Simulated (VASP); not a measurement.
# ScHg (Pm-3m) in VASP: notebook

The runs below take ScHg through single point, with PBEsol+D4.

All numbers are computed with VASP 6.6.1; they aren't measurements. Logs are shortened: lines on timing, memory, paths and dates and some standing lists are left out, and cuts for length are marked.

## (1) The cell of the first run

Symmetry: Pm-3m, No. 221, cubic system. The conventional cell has a = 3.274 Å, b = 3.274 Å, c = 3.274 Å, α = 90.00°, β = 90.00°, γ = 90.00°. Within 3.7 Å of Sc (site symmetry m-3m) lie 8 Hg at 2.84 Å and 6 Sc at 3.27 Å. Hg (site symmetry m-3m) has 8 Sc at 2.84 Å and 6 Hg at 3.27 Å within 3.7 Å.

## (2) Single point, PBEsol+D4

Contents of INCAR:

```
SYSTEM = ScHg
ALGO = Normal
EDIFF = 1E-7
ENCUT = 520
GGA = PS
ISIF = 2
ISMEAR = 1
IVDW = 13
LASPH = .TRUE.
LCHARG = .FALSE.
LREAL = .FALSE.
LWAVE = .FALSE.
NBANDS = 18
NELM = 100
PREC = Accurate
SIGMA = 0.15
```

Contents of KPOINTS:

```
k-points
0
G
  8 8 8
  0 0 0
```

Contents of POSCAR:

```
ScHg
1.0
    3.2741551473      0.0000000000      0.0000000000
    0.0000000000      3.2741551473      0.0000000000
    0.0000000000      0.0000000000      3.2741551473
Sc Hg
1 1
Direct
    0.5000000000      0.5000000000      0.5000000000
    0.0000000000      0.0000000000      0.0000000000
```

Potentials or basis: VASP PAW PBE potentials, release 64 (Sc_sv, Hg).

Launch:

```
> cat potpaw_PBE.64/Sc_sv/POTCAR potpaw_PBE.64/Hg/POTCAR > POTCAR
> mpirun -np 1 vasp_std > vasp.out
```

OUTCAR:

```text
SYSTEM = ScHg
   EDIFF = 1E-7
   ENCUT = 520
   GGA = PS
   ISIF = 2
   ISMEAR = 1
   IVDW = 13
   LASPH = .TRUE.
   LREAL = .FALSE.
   NELM = 100
   PREC = Accurate

 ion  position               nearest neighbor table
   1  0.500  0.500  0.500-   2 2.84   2 2.84   2 2.84   2 2.84   2 2.84   2 2.84   2 2.84   2 2.84

   2  0.000  0.000  0.000-   1 2.84   1 2.84   1 2.84   1 2.84   1 2.84   1 2.84   1 2.84   1 2.84

  LATTYP: Found a simple cubic cell.
 ALAT       =     3.2741551473

  Lattice vectors:

 A1 = (   3.2741551473,   0.0000000000,   0.0000000000)
 A2 = (   0.0000000000,   3.2741551473,   0.0000000000)
 A3 = (   0.0000000000,   0.0000000000,   3.2741551473)

Analysis of symmetry for initial positions (statically):
=====================================================================
 Subroutine PRICEL returns:
 Original cell was already a primitive cell.

 Routine SETGRP: Setting up the symmetry group for a
 simple cubic supercell.

 Subroutine GETGRP returns: Found 48 space group operations
 (whereof 48 operations were pure point group operations)
 out of a pool of 48 trial point group operations.

The static configuration has the point symmetry O_h .

Analysis of symmetry for dynamics (positions and initial velocities):
=====================================================================
 Subroutine PRICEL returns:
 Original cell was already a primitive cell.

 Routine SETGRP: Setting up the symmetry group for a
 simple cubic supercell.

 Subroutine GETGRP returns: Found 48 space group operations
 (whereof 48 operations were pure point group operations)
 out of a pool of 48 trial point group operations.

The dynamic configuration has the point symmetry O_h .

 Subroutine INISYM returns: Found 48 space group operations
 (whereof 48 operations are pure point group operations),
 and found     1 'primitive' translations

----------------------------------------------------------------------------------------

                                     Primitive cell

  volume of cell :      35.0992

  direct lattice vectors                    reciprocal lattice vectors
     3.274155147  0.000000000  0.000000000     0.305422301  0.000000000  0.000000000
     0.000000000  3.274155147  0.000000000     0.000000000  0.305422301  0.000000000
     0.000000000  0.000000000  3.274155147     0.000000000  0.000000000  0.305422301

  length of vectors
     3.274155147  3.274155147  3.274155147     0.305422301  0.305422301  0.305422301

  position of ions in fractional coordinates (direct lattice)
     0.500000000  0.500000000  0.500000000
     0.000000000  0.000000000  0.000000000

  ion indices of the primitive-cell ions
   primitive index   ion index
                 1           1
                 2           2

----------------------------------------------------------------------------------------

 KPOINTS: k-points

Automatic generation of k-mesh.
 Grid dimensions read from file:
 generate k-points for:    8    8    8

 Generating k-lattice:

  Cartesian coordinates                     Fractional coordinates (reciprocal lattice)
     0.038177788  0.000000000  0.000000000     0.125000000  0.000000000  0.000000000
     0.000000000  0.038177788  0.000000000     0.000000000  0.125000000  0.000000000
     0.000000000  0.000000000  0.038177788     0.000000000  0.000000000  0.125000000

  Length of vectors
     0.038177788  0.038177788  0.038177788

  Shift w.r.t. Gamma in fractional coordinates (k-lattice)
     0.000000000  0.000000000  0.000000000

 Subroutine IBZKPT returns following result:
 ===========================================

 Found     35 irreducible k-points:

 Following reciprocal coordinates:
            Coordinates               Weight
  0.000000  0.000000  0.000000      1.000000
  0.125000  0.000000  0.000000      6.000000
  0.250000  0.000000  0.000000      6.000000
  0.375000  0.000000  0.000000      6.000000
  0.500000  0.000000  0.000000      3.000000
  0.125000  0.125000  0.000000     12.000000
[... 16 lines left out ...]
  0.375000  0.375000  0.125000     24.000000
  0.500000  0.375000  0.125000     24.000000
 [... further k-points ...]
   k-points           NKPTS =     35   k-points in BZ     NKDIM =     35   number of bands    NBANDS=     18
   number of dos      NEDOS =    301   number of ions     NIONS =      2
   total plane-waves  NPLWV =  13824
   dimension x,y,z NGX =    24 NGY =   24 NGZ =   24
   dimension x,y,z NGXF=    48 NGYF=   48 NGZF=   48
   ions per type =               1   1
   NGX,Y,Z   is equivalent  to a cutoff of  12.19, 12.19, 12.19 a.u.
   NGXF,Y,Z  is equivalent  to a cutoff of  24.37, 24.37, 24.37 a.u.
 SYSTEM =  ScHg
   PREC   = accura    normal or accurate (medium, high low for compatibility)
   ISTART =      0    job   : 0-new  1-cont  2-samecut
   ICHARG =      2    charge: 1-file 2-atom 10-const
   ISPIN  =      1    spin polarized calculation?
   LNONCOLLINEAR =      F non collinear calculations
   LSORBIT =      F    spin-orbit coupling
   LASPH  =      T    aspherical Exc in radial PAW
   ENCUT  =  520.0 eV  38.22 Ry    6.18 a.u.   6.09  6.09  6.09*2*pi/ulx,y,z
   NELM   =    100;   NELMIN=  2; NELMDL= -5     # of ELM steps
   EDIFF  = 0.1E-06   stopping-criterion for ELM
   LREAL  =      F    real-space projection
   EDIFFG = 0.1E-05   stopping-criterion for IOM
   NSW    =      0    number of steps for IOM
   IBRION =     -1    ionic relax: 0-MD 1-quasi-New 2-CG
   NFREE  =      0    steps in history (QN), initial steepest desc. (CG)
   ISIF   =      2    stress and relaxation
   ISYM   =      2    0-nonsym 1-usesym 2-fastsym
   POTIM  = 0.5000    time-step for ionic-motion
   TEBEG  =    0.0;   TEEND  =   0.0 temperature during run
   PSTRESS=    0.0 pullay stress
   NELECT =      23.0000    total number of electrons
   NUPDOWN=      -1.0000    fix difference up-down
   EMIN   =  10.00;   EMAX   =-10.00  energy-range for DOS
   EFERMI =   0.00;   METHOD = LEGACY
   ISMEAR =     1;   SIGMA  =   0.15  broadening in eV -4-tet -1-fermi 0-gaus
   EFERMI_NEDOS =   21; number of points for ismear=-14 and -15
   IALGO  =     38    algorithm
   IMIX   =      4    mixing-type and parameters
     AMIX     =   0.40;   BMIX     =  1.00
     AMIX_MAG =   1.60;   BMIX_MAG =  1.00
  volume/ion in A,a.u.               =      17.55       118.43
  Fermi-wavevector in a.u.,A,eV,Ry     =   1.421952  2.687099 27.510255  2.021947
  Thomas-Fermi vector in A             =   2.542707
   LORBIT       =      0    0 simple, 1 ext, 2 COOP (PROOUT), +10 PAW based schemes
   GGA     = PS    functional components
   LHFCALC =     F    Hartree Fock is set to
   AEXX    =    0.0000 exact exchange contribution
   IVDW    =    13    specifies the selected vdW correction
   LEPSILON=     F    determine dielectric tensor
   LRPA    =     F    only Hartree local field effects (RPA)
 non-spin polarized calculation
 Methfessel and Paxton  Order N= 1 SIGMA  =   0.15
  energy-cutoff  :      520.00
  volume of cell :       35.10
 maximum number of plane-waves:       968
   NGX = 13   NGY = 13   NGZ = 13

 number of electron      22.9999992 magnetization

 Free energy of the ion-electron system (eV)
  ---------------------------------------------------
  ext. energy  EPLUGINS =         0.00000000
  ---------------------------------------------------
  free energy    TOTEN  =        -7.83631243 eV

  energy without entropy =       -7.83328938  energy(sigma->0) =       -7.83530475

 E-fermi :   5.9768     XC(G=0): -12.1196

 val. band max:        5.9518988236   @ k =   0.5000   0.1250   0.0000
 cond. band min:       6.0010951581   @ k =   0.3750   0.2500   0.1250
 fundamental gap:      0.0491963344
 Fermi energy:         5.9767734364

 k-point     1 :       0.0000    0.0000    0.0000
  band No.  band energies     occupation
      1     -43.3922      2.00000
      2     -22.0636      2.00000
      3     -22.0636      2.00000
      4     -22.0636      2.00000
      5      -3.7567      2.00000
      6      -2.9597      2.00000
[... 10 lines left out ...]
     17      11.7268      0.00000
     18      11.7268      0.00000

 k-point     2 :       0.1250    0.0000    0.0000
  band No.  band energies     occupation
      1     -43.3887      2.00000
      2     -22.1031      2.00000
      3     -22.0616      2.00000
      4     -22.0616      2.00000
      5      -3.4924      2.00000
      6      -2.9165      2.00000
[... 10 lines left out ...]
     17      12.6337      0.00000
     18      12.6337      0.00000

 k-point     3 :       0.2500    0.0000    0.0000
  band No.  band energies     occupation
      1     -43.3803      2.00000
      2     -22.1971      2.00000
      3     -22.0566      2.00000
      4     -22.0566      2.00000
      5      -2.9602      2.00000
      6      -2.8089      2.00000
[... 10 lines left out ...]
     17      14.4473      0.00000
     18      14.4473      0.00000

 k-point     4 :       0.3750    0.0000    0.0000
  band No.  band energies     occupation
      1     -43.3719      2.00000
      2     -22.2894      2.00000
      3     -22.0517      2.00000
      4     -22.0517      2.00000
      5      -2.6963      2.00000
      6      -2.6325      2.00000
[... 375 lines left out ...]
      4     -22.0695      2.00000
      5      -2.5167      2.00000
      6      -2.4639      2.00000
[... 10 lines left out ...]
     17      12.8120      0.00000
     18      15.3757      0.00000

 k-point    23 :       0.3750    0.3750    0.1250
  band No.  band energies     occupation
      1     -43.3512      2.00000
      2     -22.2488      2.00000
      3     -22.2409      2.00000
      4     -22.0638      2.00000
      5      -2.6830      2.00000
      6      -2.5002      2.00000
[... 10 lines left out ...]
     17      11.4868      0.00000
     18      14.6004      0.00000

 k-point    24 :       0.5000    0.3750    0.1250
  band No.  band energies     occupation
      1     -43.3481      2.00000
      2     -22.2780      2.00000
      3     -22.2384      2.00000
      4     -22.0600      2.00000
      5      -2.7693      2.00000
      6      -2.5138      2.00000
[... 10 lines left out ...]
     17      11.4350      0.00000
     18      13.8938      0.00000

 [... further k-points ...]

------------------------ aborting loop because EDIFF is reached ----------------------------------------

  DFT-D4 for vdW energy calculation

  Edisp (eV):   -0.57108

  FORCE on cell =-STRESS in cart. coord.  units (eV):
  Direction    XX          YY          ZZ          XY          YZ          ZX
  --------------------------------------------------------------------------------------
  -------------------------------------------------------------------------------------
  Total       4.53531     4.53531     4.53531    -0.00000     0.00000     0.00000
  in kB     207.02374   207.02374   207.02374    -0.00000     0.00000     0.00000
  external pressure =      207.02 kB  Pullay stress =        0.00 kB

 VOLUME and BASIS-vectors are now :
 -----------------------------------------------------------------------------
  energy-cutoff  :      520.00
  volume of cell :       35.10
      direct lattice vectors                 reciprocal lattice vectors
     3.274155147  0.000000000  0.000000000     0.305422301  0.000000000  0.000000000
     0.000000000  3.274155147  0.000000000     0.000000000  0.305422301  0.000000000
     0.000000000  0.000000000  3.274155147     0.000000000  0.000000000  0.305422301

 POSITION                                       TOTAL-FORCE (eV/Angst)
 -----------------------------------------------------------------------------------
      1.63708      1.63708      1.63708         0.000000      0.000000      0.000000
      0.00000      0.00000      0.00000         0.000000      0.000000      0.000000
 -----------------------------------------------------------------------------------
    total drift:                                0.000000      0.000000     -0.000000

  FREE ENERGIE OF THE ION-ELECTRON SYSTEM (eV)
  ---------------------------------------------------
  free  energy   TOTEN  =        -8.4073973885 eV

  energy  without entropy=       -8.4043743442  energy(sigma->0) =       -8.40638971
```

It took 16 s on 1 thread of Intel Xeon 6975P-C, shared host; peak memory 0.15 GiB.

What came out:

```
Free energy                : -8.4074 eV
Pressure                   : 20.7 GPa
Dispersion energy per atom : -0.286 eV
```

Levels at points of the mesh, in eV from the Fermi level:
| k point | band 9 | band 10 | band 11 | band 12 | band 13 | band 14 | band 15 | band 16 |
| --- | --- | --- | --- | --- | --- | --- | --- | --- |
| (0.00, 0.00, 0.00) | -7.64 | -7.64 | 0.41 | 0.41 | 3.13 | 3.13 | 3.13 | 5.75 |
| (0.50, 0.00, 0.00) | -7.51 | -5.17 | -4.45 | -0.25 | 0.86 | 0.86 | 2.77 | 3.99 |
| (0.50, 0.50, 0.00) | -6.93 | -4.27 | -1.10 | -1.10 | 0.86 | 2.66 | 2.66 | 3.70 |
| (0.50, 0.50, 0.50) | -6.90 | -2.35 | -2.35 | -2.35 | -0.26 | 3.79 | 3.79 | 6.71 |

Caveat: the PAW data sets were made with another functional, which shifts forces and pressure a little; spin-orbit coupling is left out, which moves the levels of the heavy elements; pairwise dispersion overbinds metals, which lowers pressure and volume.

## (3) Single point, PBEsol+D4

This run uses another cell than the first one, of 18.71 Å³/atom, 1.066 times its volume.

Contents of INCAR:

```
SYSTEM = ScHg
PREC     = Accurate       ! precision mode
ENCUT    = 520            ! plane-wave cutoff, eV
EDIFF    = 1E-6           ! SCF threshold, eV
ISMEAR   = 1              ! smearing method
SIGMA    = 0.15           ! smearing width, eV
LREAL    = .FALSE.        ! projectors in reciprocal space
LASPH    = .TRUE.         ! aspherical terms in the spheres
NELM     = 60             ! most SCF steps
ALGO     = Normal         ! electronic algorithm
ISIF     = 2              ! what is computed and relaxed
LWAVE    = .FALSE.        ! write WAVECAR
LCHARG   = .FALSE.        ! write CHGCAR
GGA      = PS             ! functional
IVDW     = 13             ! dispersion correction
NBANDS   = 18             ! bands
```

Contents of KPOINTS:

```
regular mesh
0
G
  8 8 8
  0 0 0
```

Contents of POSCAR:

```
ScHg
1.0
    3.3449957193      0.0000000000      0.0000000000
    0.0000000000      3.3449957193      0.0000000000
    0.0000000000      0.0000000000      3.3449957193
Sc Hg
1 1
Direct
    0.5000000000      0.5000000000      0.5000000000
    0.0000000000      0.0000000000      0.0000000000
```

Potentials or basis: VASP PAW PBE potentials, release 64 (Sc_sv, Hg).

Launch:

```
> cat potpaw_PBE.64/Sc_sv/POTCAR potpaw_PBE.64/Hg/POTCAR > POTCAR
> mpirun -np 1 vasp_std > vasp.out
```

Wall time 25 s (1 thread of Intel Xeon 6975P-C, shared host); peak memory 0.17 GiB.

It converged, with:

- Free energy: -8.6316 eV
- Pressure: 10.4 GPa
- Dispersion energy per atom: -0.269 eV

Levels at points of the mesh, in eV from the Fermi level:
| k point | band 8 | band 9 | band 10 | band 11 | band 12 | band 13 | band 14 | band 15 | band 16 | band 17 |
| --- | --- | --- | --- | --- | --- | --- | --- | --- | --- | --- |
| (0.00, 0.00, 0.00) | -7.46 | -7.46 | -7.46 | 0.37 | 0.37 | 2.87 | 2.87 | 2.87 | 5.44 | 5.44 |
| (0.50, 0.00, 0.00) | -7.72 | -7.34 | -5.14 | -4.25 | -0.16 | 0.83 | 0.83 | 2.57 | 3.67 | 11.21 |
| (0.50, 0.50, 0.00) | -7.90 | -6.83 | -4.21 | -1.08 | -1.08 | 0.75 | 2.43 | 2.43 | 3.42 | 5.06 |
| (0.50, 0.50, 0.50) | -6.80 | -6.80 | -2.15 | -2.15 | -2.15 | -0.50 | 3.49 | 3.49 | 6.23 | 6.23 |

Caveat: the PAW data sets were made with another functional, which shifts forces and pressure a little; spin-orbit coupling is left out, which moves the levels of the heavy elements; pairwise dispersion overbinds metals, which lowers pressure and volume.

## (4) Single point, PBEsol+D4

This run uses another cell than the first one, of 19.47 Å³/atom, 1.109 times its volume.

Contents of INCAR:

```
PREC     = Accurate       # precision mode
ENCUT    = 520            # plane-wave cutoff, eV
EDIFF    = 1E-6           # SCF threshold, eV
ISMEAR   = 1              # smearing method
SIGMA    = 0.15           # smearing width, eV
LREAL    = F              # projectors in reciprocal space
LASPH    = T              # aspherical terms in the spheres
NELM     = 80             # most SCF steps
ALGO     = Normal         # electronic algorithm
ISIF     = 2              # what is computed and relaxed
LWAVE    = F              # write WAVECAR
LCHARG   = T              # write CHGCAR
GGA      = PS             # functional
IVDW     = 13             # dispersion correction
LELF     = T              # ELF
LVHAR    = T            
NBANDS   = 18             # bands
```

Contents of KPOINTS:

```
regular mesh
0
Gamma
  8 8 8
```

Contents of POSCAR:

```
ScHg
1.0
    3.3895081868      0.0000000000      0.0000000000
    0.0000000000      3.3895081868      0.0000000000
    0.0000000000      0.0000000000      3.3895081868
Sc Hg
1 1
Direct
    0.5000000000      0.5000000000      0.5000000000
    0.0000000000      0.0000000000      0.0000000000
```

Launch:

```
> cat potpaw_PBE.64/Sc_sv/POTCAR potpaw_PBE.64/Hg/POTCAR > POTCAR
> mpirun -np 1 vasp_std > vasp.out
```

Run time: 25 s. Hardware: 1 thread of Intel Xeon 6975P-C, shared host; peak memory 0.17 GiB.

The run converged. Its results:

```yaml
Free_energy: -8.7066 eV
Pressure: 5.3 GPa
Dispersion_energy_per_atom: -0.258 eV
```

Levels at points of the mesh, in eV from the Fermi level:
| k point | band 10 | band 11 | band 12 | band 13 | band 14 | band 15 |
| --- | --- | --- | --- | --- | --- | --- |
| (0.00, 0.00, 0.00) | -7.35 | 0.35 | 0.35 | 2.73 | 2.73 | 2.73 |
| (0.50, 0.00, 0.00) | -5.13 | -4.14 | -0.12 | 0.82 | 0.82 | 2.46 |
| (0.50, 0.50, 0.00) | -4.17 | -1.06 | -1.06 | 0.68 | 2.29 | 2.29 |
| (0.50, 0.50, 0.50) | -2.03 | -2.03 | -2.03 | -0.63 | 3.32 | 3.32 |

Caveat: the PAW data sets were made with another functional, which shifts forces and pressure a little; spin-orbit coupling is left out, which moves the levels of the heavy elements; pairwise dispersion overbinds metals, which lowers pressure and volume.

## (5) Single point, PBEsol+D4

This run uses another cell than the first one, of 20.43 Å³/atom, 1.164 times its volume.

Contents of INCAR:

```
ALGO = Normal
EDIFF = 1E-6
ENCUT = 520
GGA = PS
ISIF = 2
ISMEAR = 1
IVDW = 13
LASPH = True
LCHARG = True
LELF = True
LREAL = False
LVHAR = True
LWAVE = False
NBANDS = 18
NELM = 60
PREC = Accurate
SIGMA = 0.15
```

Contents of KPOINTS:

```
k-points
0
Gamma
  8 8 8
```

Contents of POSCAR:

```
ScHg
1.0
    3.4441326214      0.0000000000      0.0000000000
    0.0000000000      3.4441326214      0.0000000000
    0.0000000000      0.0000000000      3.4441326214
Sc Hg
1 1
Direct
    0.5000000000      0.5000000000      0.5000000000
    0.0000000000      0.0000000000      0.0000000000
```

Launch:

```
> cat potpaw_PBE.64/Sc_sv/POTCAR potpaw_PBE.64/Hg/POTCAR > POTCAR
> mpirun -np 1 vasp_std > vasp.out
```

Wall time 26 s (1 thread of Intel Xeon 6975P-C, shared host); peak memory 0.17 GiB.

The run converged. Its results:

| Property | Result |
| --- | --- |
| Free energy | -8.7401 eV |
| Pressure | 0.2 GPa |
| Dispersion energy per atom | -0.247 eV |

Levels at points of the mesh, in eV from the Fermi level:
```csv
k point,band 9,band 10,band 11,band 12,band 13,band 14,band 15,band 16
"(0.00, 0.00, 0.00)",-7.23,-7.23,0.32,0.32,2.55,2.55,2.55,5.06
"(0.50, 0.00, 0.00)",-7.14,-5.10,-3.99,-0.07,0.79,0.79,2.32,3.27
"(0.50, 0.50, 0.00)",-6.70,-4.12,-1.03,-1.03,0.61,2.13,2.13,3.05
"(0.50, 0.50, 0.50)",-6.68,-1.89,-1.89,-1.89,-0.79,3.11,3.11,5.63
```

Caveat: the PAW data sets were made with another functional, which shifts forces and pressure a little; spin-orbit coupling is left out, which moves the levels of the heavy elements; pairwise dispersion overbinds metals, which lowers pressure and volume.

## (6) Summary

| cell | gap on the mesh (eV) | pressure (GPa) |
| --- | --- | --- |
| a = 3.274 Å, 2 atoms | none | 20.7 |
| a = 3.345 Å, 2 atoms | none | 10.4 |
| a = 3.390 Å, 2 atoms | none | 5.3 |
| a = 3.444 Å, 2 atoms | none | 0.2 |

Alike in all rows: task single point; level PBEsol+D4; potentials or basis VASP PAW PBE potentials, release 64 (Sc_sv, Hg); no spin polarisation; k mesh 8 × 8 × 8; cutoff (eV) 520; smearing methfessel-paxton 0.15 eV.

Caveats: the PAW data sets were made with another functional, which shifts forces and pressure a little; spin-orbit coupling is left out, which moves the levels of the heavy elements; pairwise dispersion overbinds metals, which lowers pressure and volume.

Absolute energies hang on the potentials; compare differences alone.
